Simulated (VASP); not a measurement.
# Shielding tensors and field gradients of SiC2N4

Wanted: the shieldings and field gradients at the nuclei of SiC2N4. The cell has space group Pn-3m. The start is a cell from a database of measured crystal structures.

Program: VASP 6.6.1. Level of theory: LDA; plane waves and PAW (Si, N, C), in the first sound run; inputs show where later runs differ. Results are calculated unless marked as measured.

### Step 1. The structure

Symmetry: Pn-3m, No. 224, cubic system. Conventional cell: a = 6.189 Å, b = 6.189 Å, c = 6.189 Å, α = 90.00°, β = 90.00°, γ = 90.00°. Nearest to Si lie 4 N at 1.58 Å. Nearest to N lie 1 C at 1.10 Å and 1 Si at 1.58 Å. C has 2 N at 1.10 Å nearest. Farther neighbours and most contacts between anions are not listed.

Coordinates:

```cif
data_structure
_symmetry_space_group_name_H-M 'Pn-3m:1'
_symmetry_Int_Tables_number 224
_cell_length_a 6.1885
_cell_length_b 6.1885
_cell_length_c 6.1885
_cell_angle_alpha 90.000
_cell_angle_beta 90.000
_cell_angle_gamma 90.000
_cell_volume 237.00
loop_
_atom_site_label
_atom_site_type_symbol
_atom_site_symmetry_multiplicity
_atom_site_Wyckoff_symbol
_atom_site_fract_x
_atom_site_fract_y
_atom_site_fract_z
_atom_site_occupancy
Si1 Si 2 a 0.50000 0.50000 0.50000 1
N1 N 8 e 0.35300 0.35300 0.64700 1
C1 C 4 c 0.25000 0.75000 0.25000 1
```

### Step 2. Ground state

Linear response needs an insulator, so the gap is checked first.

INCAR reads:

```
SYSTEM = SiC2N4
PREC = Accurate
ENCUT = 520
EDIFF = 1E-07
NELM = 100
ISMEAR = 0
SIGMA = 0.01
LREAL = .FALSE.
ALGO = Normal
GGA = CA
NBANDS = 46
LORBIT = 11
LWAVE = .FALSE.
LCHARG = .FALSE.
KPAR = 2
NCORE = 2
```

POSCAR reads:

```
SiC2N4
1.0
    6.1885000000      0.0000000000      0.0000000000
    0.0000000000      6.1885000000      0.0000000000
    0.0000000000      0.0000000000      6.1885000000
Si N C
2 8 4
Direct
    0.5000000000      0.5000000000      0.5000000000
    0.0000000000      0.0000000000      0.0000000000
    0.3530000000      0.3530000000      0.6470000000
    0.1470000000      0.8530000000      0.1470000000
    0.6470000000      0.6470000000      0.6470000000
    0.8530000000      0.1470000000      0.1470000000
    0.3530000000      0.6470000000      0.3530000000
    0.1470000000      0.1470000000      0.8530000000
    0.6470000000      0.3530000000      0.3530000000
    0.8530000000      0.8530000000      0.8530000000
    0.2500000000      0.7500000000      0.2500000000
    0.2500000000      0.2500000000      0.7500000000
    0.7500000000      0.2500000000      0.2500000000
    0.7500000000      0.7500000000      0.7500000000
```

KPOINTS reads:

```
Automatic mesh
0
Gamma
3 3 3
0 0 0
```

PAW data sets: Si, N and C (PBE family, release 64).

Started as:

```bash
$ mpirun -np 4 vasp_std
```

Then come: shielding tensors. Settings of the main run: PAW datasets (Si, N, C), PAW release LDA 64, 4×4×4 k-mesh, ENCUT 520 eV, ISMEAR 0, SIGMA 0.01 eV.

Q: Predict the Si, isotropic shielding; and N, isotropic shielding.

At LDA the isotropic shieldings are Si 440.1 ppm; N 194.1 ppm; C 76.3 ppm. The widest tensor is that of C11, with a span (largest less smallest principal value) of 280 ppm. The largest field gradient is Vzz = -58.3 V/Å² at C11.

```
Si, isotropic shielding : 440.1 ppm
N, isotropic shielding  : 194.1 ppm
C, isotropic shielding  : 76.3 ppm
```

Shifts were not obtained, since a shift is the shielding of a reference compound, computed alike, less these values. The G = 0 term is the part set by the sample's shape, taken here for a sphere. No finer mesh was run. The cell has space group Pn-3m. The given cell is kept, although it stands at +39.9 GPa at LDA and ENCUT = 520 eV, which holds the mismatch of the given cell with this functional and any basis-set error. The atoms weren't relaxed and carry forces of up to 9.2 eV/Å at LDA in the first shielding run, so the numbers belong to the given coordinates, and a relaxation would change them. So large a force or stress means that the entry has faulty coordinates, and the values can't be taken for those of the compound.

What the underlying runs cost (VASP, LDA, SiC2N4, 14 atoms, cutoff 520 eV), all on 4 MPI ranks of AMD EPYC 7R43 (Zen 3), shared host:

| run | k-mesh | wall time |
| --- | --- | --- |
| SCF | 3×3×3 | 13 s |
| NMR shieldings and field gradients | 4×4×4 | 23 min |

[Lines on the potential files, build, host, timing and source positions are cut from VASP's logs without a mark.]

[Logs are printed without paths, hosts, clocks, repeated set-up lines and the standing remarks that a program may print on its own settings, such as how far it seeks lower states.]

[Hosts, paths, dates, database ids (printed as entryN), source tags and the programs' standing remarks are cut or masked in the printed files.]
